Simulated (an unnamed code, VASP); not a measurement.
# Cross-check of Al2O3 (liquid Al2O3 at 2363 K) between VASP and the unnamed code

Wanted: the spread between two codes on one cell, functional and k mesh. The cell is taken from a series of runs on this material, whose earlier steps may have relaxed, scaled, displaced or heated it; both programs get it as it stands.

Main program and level: unnamed code; plane waves, with VASP 6.6.1 beside it; PBE.

## (1) Set-up

The cell holds 220 atoms: 88 Al and 132 O. Its edges and angles: a = 13.644 Å, b = 13.644 Å, c = 13.644 Å, α = 90.0°, β = 90.0°, γ = 90.0°. As first built, before any earlier steps moved the atoms or strained the cell (in the runner's words): 220 atoms (88 Al, 132 O) placed at random at 2.93 g/cm^3, melted at 4500 K for 20 ps at fixed volume with the Morse and Coulomb pair potential with partial charges (Pedone, Malavasi, Menziani, Cormack and Segre, J. Phys. Chem. B 110, 11780 (2006)). Snapshot at the end of a hold of 20 ps at 2363 K and fixed volume.

## (2) VASP: single point, PBE

A single point takes one fixed geometry, so differences don't come from the geometry; what else differs is listed under the comparison.

Lines of VASP's logs that name or quote its potential files are left out.

Input file INCAR:

```
SYSTEM = Al2O3
PREC = Accurate
ENCUT = 600
EDIFF = 1E-06
NELM = 120
ISMEAR = 0
SIGMA = 0.025
LREAL = Auto
ALGO = Normal
GGA = PE
NBANDS = 682
LORBIT = 11
LWAVE = .FALSE.
LCHARG = .FALSE.
ISIF = 2
LASPH = .TRUE.
GGA_COMPAT = .FALSE.
EFERMI = MIDGAP
```

Input file POSCAR:

```
Al2O3
1.0
   13.6438000000      0.0000000000      0.0000000000
    0.0000000000     13.6438000000      0.0000000000
    0.0000000000      0.0000000000     13.6438000000
Al O
88 132
Direct
    0.0956200000      0.2906100000      0.0751600000
    0.6676800000      0.2756200000      0.2104300000
    0.7545300000      0.0878600000      0.3449800000
    0.2247400000      0.3167400000      0.3358600000
    0.6130100000      0.9245600000      0.5081300000
    0.7216100000      0.0285000000      0.9038700000
    0.7338000000      0.3645500000      0.0420200000
    0.1201300000      0.2541700000      0.4880600000
    0.7679500000      0.2701900000      0.8521100000
    0.3939500000      0.4917700000      0.9139400000
    0.0142400000      0.7677900000      0.8011600000
    0.5368900000      0.3187000000      0.3509600000
    0.9196800000      0.2210600000      0.3727800000
    0.6277200000      0.1769300000      0.9834800000
    0.4707100000      0.7531700000      0.1758600000
    0.5510800000      0.7404500000      0.4122200000
    0.4443900000      0.5397700000      0.4953700000
    0.1236200000      0.9227000000      0.1315700000
    0.9192000000      0.1348400000      0.5803600000
    0.0011500000      0.3960400000      0.3339900000
    0.4024500000      0.1782400000      0.9748500000
    0.6907600000      0.6439300000      0.8039200000
    0.4461700000      0.0887100000      0.5252800000
    0.8215100000      0.5353400000      0.9349200000
    0.9092300000      0.9443800000      0.8194300000
    0.0917100000      0.9995500000      0.6107700000
    0.5702800000      0.6112600000      0.9826500000
    0.7916500000      0.0775600000      0.1415100000
    0.0544900000      0.5985200000      0.7021100000
    0.7458100000      0.6334300000      0.4001800000
[... 184 atom lines left out ...]
    0.4381300000      0.3274000000      0.9373700000
    0.6760000000      0.1438200000      0.1472000000
    0.0216700000      0.9820500000      0.1207400000
    0.1674900000      0.6072300000      0.1431700000
    0.0838400000      0.6878000000      0.3050600000
    0.2434000000      0.2462600000      0.9816400000
```

Input file KPOINTS:

```
Automatic mesh
0
Gamma
1 1 1
0 0 0
```

The projector-augmented-wave data sets are Al and O (PBE family, release 64).

Started as:

```
export OMP_NUM_THREADS=3
mpirun -np 1 vasp_gam
```

Numbers of over 12 decimals in the logs are rounded to 6 here.

The program printed:

```text
[banner, memory and clock lines left out]
running    1 mpi-ranks, on    1 nodes
[...]
Offloading initialized ...    1 GPUs detected
[...]
LDA part: xc-table for (Slater+PW92), standard interpolation
 POSCAR, INCAR and KPOINTS ok, starting setup
[...]
entering main loop
       N       E                     dE             d eps       ncg     rms          rms(c)
DAV:   1     0.977823283544E+04    0.97782E+04   -0.66527E+05  1388   0.170E+03
DAV:   2    -0.842506065147E+03   -0.10621E+05   -0.10183E+05  1686   0.379E+02
DAV:   3    -0.175782251501E+04   -0.91532E+03   -0.90696E+03  1600   0.116E+02
DAV:   4    -0.177666668714E+04   -0.18844E+02   -0.18754E+02  1584   0.180E+01
[...]
DAV:  18    -0.151201279858E+04    0.56412E-05   -0.43660E-05  1520   0.120E-02    0.160E-02
DAV:  19    -0.151201279770E+04    0.87980E-06   -0.29748E-05  1568   0.890E-03    0.662E-03
DAV:  20    -0.151201279818E+04   -0.47957E-06   -0.85259E-06  1448   0.532E-03
   1 F= -.15120128E+04 E0= -.15120128E+04  d E =0.000000E+00
```

OUTCAR, selected parts (step 2):

```text
  FREE ENERGIE OF THE ION-ELECTRON SYSTEM (eV)
  ---------------------------------------------------
  free  energy   TOTEN  =     -1512.0127981821 eV

  energy  without entropy=    -1512.0127981821  energy(sigma->0) =    -1512.01279818

[... 1 further part left out ...]
```

The run ends at a pressure of 8.15 GPa, with forces up to 13 eV/Å.

## (3) the unnamed code: single point, PBE

The unnamed code runs on its default PAW (the set named soft_2) files.

The same cell, functional, mesh and smearing now go to the unnamed code, which takes its cutoff from its data sets.

Input file input.yaml:

```yaml
crystal:
  lattice:
    - [13.6438, 0.0, 0.0]
    - [0.0, 13.6438, 0.0]
    - [0.0, 0.0, 13.6438]
  atoms:
    - { symbol: Al, position: [0.09562, 0.29061, 0.07516] }
    - { symbol: Al, position: [0.66768, 0.27562, 0.21043] }
    - { symbol: Al, position: [0.75453, 0.08786, 0.34498] }
    - { symbol: Al, position: [0.22474, 0.31674, 0.33586] }
    - { symbol: Al, position: [0.61301, 0.92456, 0.50813] }
    - { symbol: Al, position: [0.72161, 0.0285, 0.90387] }
    - { symbol: Al, position: [0.7338, 0.36455, 0.04202] }
    - { symbol: Al, position: [0.12013, 0.25417, 0.48806] }
    - { symbol: Al, position: [0.76795, 0.27019, 0.85211] }
    - { symbol: Al, position: [0.39395, 0.49177, 0.91394] }
    - { symbol: Al, position: [0.01424, 0.76779, 0.80116] }
    - { symbol: Al, position: [0.53689, 0.3187, 0.35096] }
    - { symbol: Al, position: [0.91968, 0.22106, 0.37278] }
    - { symbol: Al, position: [0.62772, 0.17693, 0.98348] }
    - { symbol: Al, position: [0.47071, 0.75317, 0.17586] }
    - { symbol: Al, position: [0.55108, 0.74045, 0.41222] }
    - { symbol: Al, position: [0.44439, 0.53977, 0.49537] }
    - { symbol: Al, position: [0.12362, 0.9227, 0.13157] }
    - { symbol: Al, position: [0.9192, 0.13484, 0.58036] }
    - { symbol: Al, position: [0.00115, 0.39604, 0.33399] }
    - { symbol: Al, position: [0.40245, 0.17824, 0.97485] }
    - { symbol: Al, position: [0.69076, 0.64393, 0.80392] }
    - { symbol: Al, position: [0.44617, 0.08871, 0.52528] }
    - { symbol: Al, position: [0.82151, 0.53534, 0.93492] }
    - { symbol: Al, position: [0.90923, 0.94438, 0.81943] }
    - { symbol: Al, position: [0.09171, 0.99955, 0.61077] }
    - { symbol: Al, position: [0.57028, 0.61126, 0.98265] }
    - { symbol: Al, position: [0.79165, 0.07756, 0.14151] }
    - { symbol: Al, position: [0.05449, 0.59852, 0.70211] }
    - { symbol: Al, position: [0.74581, 0.63343, 0.40018] }
[... 184 atom lines left out ...]
    - { symbol: O, position: [0.43813, 0.3274, 0.93737] }
    - { symbol: O, position: [0.676, 0.14382, 0.1472] }
    - { symbol: O, position: [0.02167, 0.98205, 0.12074] }
    - { symbol: O, position: [0.16749, 0.60723, 0.14317] }
    - { symbol: O, position: [0.08384, 0.6878, 0.30506] }
    - { symbol: O, position: [0.2434, 0.24626, 0.98164] }
kpoints:
  mp_grid: { grid: [1, 1, 1] }
hamiltonian:
  xc: pbe
scf:
  occupations: { method: gaussian, width: 0.025 }
output:
  forces: true
  stress: true
  populations: true
  dos:
    method: { smearing: { sigma: 0.15 } }
    de: 0.1
    projected: { site_lists: { Al: [Al], O: [O] } }
  eigenvalues: true
```

Started as:

```
dft run input.yaml --threads 4 --pin off --max-ram 8192MiB --backend cpu --events-out ev --progress --plain --runs-dir out
```

The program printed:

```text
Engine: dft, x86_64-unknown-linux-gnu
Pseudopotentials: kind: paw
Pseudopotential: Al, paw, valence charge 3, recommended cutoff 420 eV (normal), Al.paw
Pseudopotential: O, paw, valence charge 6, recommended cutoff 420 eV (normal), O.paw
Functional definition: PBE
  parameter kappa = 0.804
  parameter beta = 0.066725
  exchange = pbe_x(kappa = kappa, mu = beta*pi^2/3)
  correlation = pbe_c(beta = beta)
Crystal: 220 atoms, lattice volume = 2539.838 Å³
Basis set: ecut = 420 eV, 49509 PW (Γ), exchange–correlation on 192×192×192 points (8 copies of the dense FFT grid, shifted against one another)
Bands: 748, of which v1, the nominal top of the filled ones, is band 528 counted from 1 (527 counted from 0)
Symmetry: 1 space group operations
Space group: P1 (ITA 1), of the structure as read, at distance tolerance 1.4e-4 Å
k-points: 1
Non-local potential: Al, projectors of the file, l = 0: 2, l = 1: 2, l = 2: 1
Non-local potential: O, projectors of the file, l = 0: 2, l = 1: 2, l = 2: 1
PAW form: soft (Blöchl's): semilocal exchange-correlation on the pseudo side does not see the compensation charge
PAW one-centre angular grid: Al, 110 points (default); XC on 64 Gauss nodes
PAW one-centre angular grid: O, 110 points (default); XC on 64 Gauss nodes
Initial density: superposition of atomic densities (neutral atoms: chi_scale 0, normalization atom), corrected by the library's trained network
Initial wavefunctions: pseudopotential atomic-orbital guess
Functional: x = pbe(κ = 0.804, μ = 0.219515), c = pbe(β = 0.066725)
SCF iter   1: F=—  HF=-122398.252879 eV  |F-HF|=—  |Δ(HF+E_count)|=         —  Δρ=3.48e-3  dr2=5.09e-1  ethr=1.77e-3  ⟨swp⟩=6.0  Hψ=3376  notcnv=0  defer=93
preconditioner: auto → Resta (q_TF=auto, 2.357 Å⁻¹)  ε∞=3.6  [insulator: Δε(μ)=1.546 eV  Ē_g=14.799 eV  σ=0.025 eV  W_gap=1.00  n_scr=586 (ndim 8)  ℏωp=23.9 eV  f_vac=0.060  D(μ)=0.00/eV (n_scr^D=0)  ε∞_Penn≈3.6]
SCF iter   2: F=—  HF=-122398.170270 eV  |F-HF|=—  |Δ(HF+E_count)|=   8.26e-2  Δρ=1.92e-3  dr2=1.25e-1  ethr=4.82e-5  ⟨swp⟩=3.0  Hψ=1294  notcnv=0  defer=211
SCF iter   3: F=—  HF=-122398.164368 eV  |F-HF|=—  |Δ(HF+E_count)|=   5.90e-3  Δρ=9.19e-4  dr2=3.65e-2  ethr=1.19e-5  ⟨swp⟩=2.0  Hψ=967  notcnv=0  defer=211
SCF iter   4: F=—  HF=-122398.160226 eV  |F-HF|=—  |Δ(HF+E_count)|=   4.14e-3  Δρ=3.11e-4  dr2=2.66e-3  ethr=3.46e-6  ⟨swp⟩=2.0  Hψ=955  notcnv=0  defer=211
SCF iter   5: F=—  HF=-122398.160643 eV  |F-HF|=—  |Δ(HF+E_count)|=   4.17e-4  Δρ=2.29e-4  dr2=1.17e-3  ethr=2.52e-7  ⟨swp⟩=2.0  Hψ=988  notcnv=0  defer=211
SCF iter   6: F=—  HF=-122398.160586 eV  |F-HF|=—  |Δ(HF+E_count)|=   5.68e-5  Δρ=5.14e-5  dr2=7.78e-5  ethr=1.11e-7  ⟨swp⟩=2.0  Hψ=980  notcnv=0  defer=211
SCF iter   7: F=—  HF=-122398.159826 eV  |F-HF|=—  |Δ(HF+E_count)|=   7.60e-4  Δρ=3.35e-5  dr2=2.77e-5  ethr=7.37e-9  ⟨swp⟩=2.0  Hψ=1276  notcnv=0  defer=211
SCF iter   8: F=—  HF=-122398.159833 eV  |F-HF|=—  |Δ(HF+E_count)|=   7.25e-6  Δρ=1.14e-5  dr2=3.89e-6  ethr=2.63e-9  ⟨swp⟩=2.0  Hψ=1029  notcnv=0  defer=211
SCF iter   9: F=—  HF=-122398.159836 eV  |F-HF|=—  |Δ(HF+E_count)|=   3.10e-6  Δρ=5.46e-6  dr2=7.68e-7  ethr=3.68e-10  ⟨swp⟩=2.0  Hψ=980  notcnv=0  defer=211
SCF iter  10: F=—  HF=-122398.159837 eV  |F-HF|=—  |Δ(HF+E_count)|=   2.43e-7  Δρ=2.45e-6  dr2=1.52e-7  ethr=7.28e-11  ⟨swp⟩=2.0  Hψ=1054  notcnv=0  defer=211
SCF iter  11: F=-122398.159837 eV  HF=-122398.159837 eV  |F-HF|=8.67e-9  |Δ(HF+E_count)|=   8.15e-8  Δρ=8.47e-7  dr2=2.16e-8  ethr=9.47e-12  ⟨swp⟩=18.0  Hψ=3912  notcnv=0
SCF 1 converged in 11 iterations: F = -122398.159837 eV  dr2 = 2.16e-8
  greatest PAW one-centre occupation: 0.881 electrons in one spin orbital (limit 2), on the O atom at site 203 (counted from 0), in its partial waves of l = 0
SCF converged after 11 iterations
Free energy (F): -122398.159837 eV
Harris-Foulkes:  -122398.159837 eV  (|F-HF|=8.67e-9)
Internal energy: -122398.159837 eV  (E = F + TS)
E sigma→0 (E₀):  -122398.159837 eV
Fermi energy:    6.516493 eV
--- Per-component energies (eV) ---
  E_band       = -2088.230022
  E_kinetic    = 25776.324875
  E_local      = -62901.686923  (includes V_loc(G=0)·N_el)
  E_nonlocal   = 7221.747120
  E_hartree    = 24064.975120
  E_xc         = -13385.508762
  E_vxc        = -15170.072195  (∫ρ·V_xc dr)
  E_paw        = -62092.812410  (= ΣΔE_a)
  E_vpaw       = -5144.824200  (= ΣTr[D̂ρ^β])
  E_aug_tail   = 0.331528  (compensation charges beyond the density's cutoff)
  E_ewald      = -41081.530383
  E_smearing   = -0.000000  (= −TS)
  E_closure    = 0.000000  (closes the sum)
  Σ components = -122398.159837   (vs F -122398.159837, Δ=0.00e0)
--- Forces (eV/Å), atoms counted from 1 ---
  atom   1  Al    -3.83795490    -1.94390508    -1.00322288
  atom   2  Al     0.87107403     1.56136380    -0.88440918
  atom   3  Al     0.41139135    -1.84013874     2.81583564
[...]
--- Löwdin populations: 220 sites ---
  site symbol       q [e]
     0     Al      1.6217
     1     Al      1.6741
     2     Al      1.7112
     3     Al      1.6716
     4     Al      1.6424
     5     Al      1.6599
     6     Al      1.6772
     7     Al      1.5908
     8     Al      1.6410
     9     Al      1.6621
    10     Al      1.7007
    11     Al      1.6641
    12     Al      1.6814
    13     Al      1.6753
    14     Al      1.7005
    15     Al      1.6799
    16     Al      1.6288
    17     Al      1.6118
    18     Al      1.7054
    19     Al      1.6480
    20     Al      1.6772
    21     Al      1.6581
    22     Al      1.6653
    23     Al      1.6438
[...]
212      O      6.8039
   213      O      6.8352
   214      O      6.7865
   215      O      6.7707
   216      O      6.8591
   217      O      6.8421
   218      O      6.8774
   219      O      6.7710
  spilling = 0.008888 (of n_electrons = 1056.000000)
```

Run time: 30 s. Hardware: 4 threads of AMD EPYC 9R45 (Zen 5), shared host; peak memory 4.5 GiB.

In the SCF lines HF is the Harris–Foulkes energy and dr2 the Hartree energy of the density residual, in eV; the loop may stop once dr2 is under the threshold and the program's other checks hold. Hψ counts applications of the Hamiltonian.

## (4) Differences

Known differences besides the potentials themselves: the cutoff is 420 eV in the unnamed code and 600 eV in VASP (PREC = Accurate, projectors in real space). Total energies have different zeros and are not compared.

The two programs side by side:

```
              quantity  unnamed  VASP  difference
        pressure (GPa)    8.23   8.15       +0.08
gap on the k mesh (eV)   1.254  1.246      +0.009
```

Forces on 8 of the 220 atoms, those with the largest forces and the largest differences (eV/Å; atoms numbered as in POSCAR):

```
atom          unnamed x, y, z             VASP x, y, z
 Al9     4.760, -3.573, 7.238     4.815, -3.646, 7.332
Al61     9.237, -5.142, 1.386     9.333, -5.209, 1.408
Al70  -0.089, -11.567, -5.725  -0.189, -11.688, -5.865
Al85    -7.681, 3.021, -3.452    -7.796, 3.031, -3.496
O109   -0.708, -4.871, -2.139   -0.730, -5.010, -2.200
O112     6.410, -2.856, 4.260     6.525, -2.890, 4.337
O129    -3.363, -8.986, 2.233    -3.458, -9.157, 2.280
O152    -2.549, 4.988, -6.994    -2.585, 5.079, -7.110
```

The forces differ by 39 meV/Å r.m.s., which is 1.6 % of the r.m.s. force of 2.449 eV/Å (both taken over all components). A gap on the mesh is an upper bound, since the band edges may lie between its points.

## (5) Summary of results

```
r.m.s. force difference (single point, PBE) : 1.6 % of the r.m.s. force
```

What this shows: The r.m.s. force difference is 1.6 % of the r.m.s. force (single point, PBE), within the 3 % picked in this series as the mark of a large difference. How closely two codes agree says nothing of how well the functional describes the real material.

[Lines on the potential files, build, host, timing and source positions are cut from VASP's logs without a mark.]

[Logs are printed without paths, hosts, clocks, repeated set-up lines and the standing remarks that a program may print on its own settings, such as how far it seeks lower states.]

[Hosts, paths, dates, database ids (printed as entryN), source tags and the programs' standing remarks are cut or masked in the printed files.]

[VASP runs that did not converge can be left out without a line of their own.]
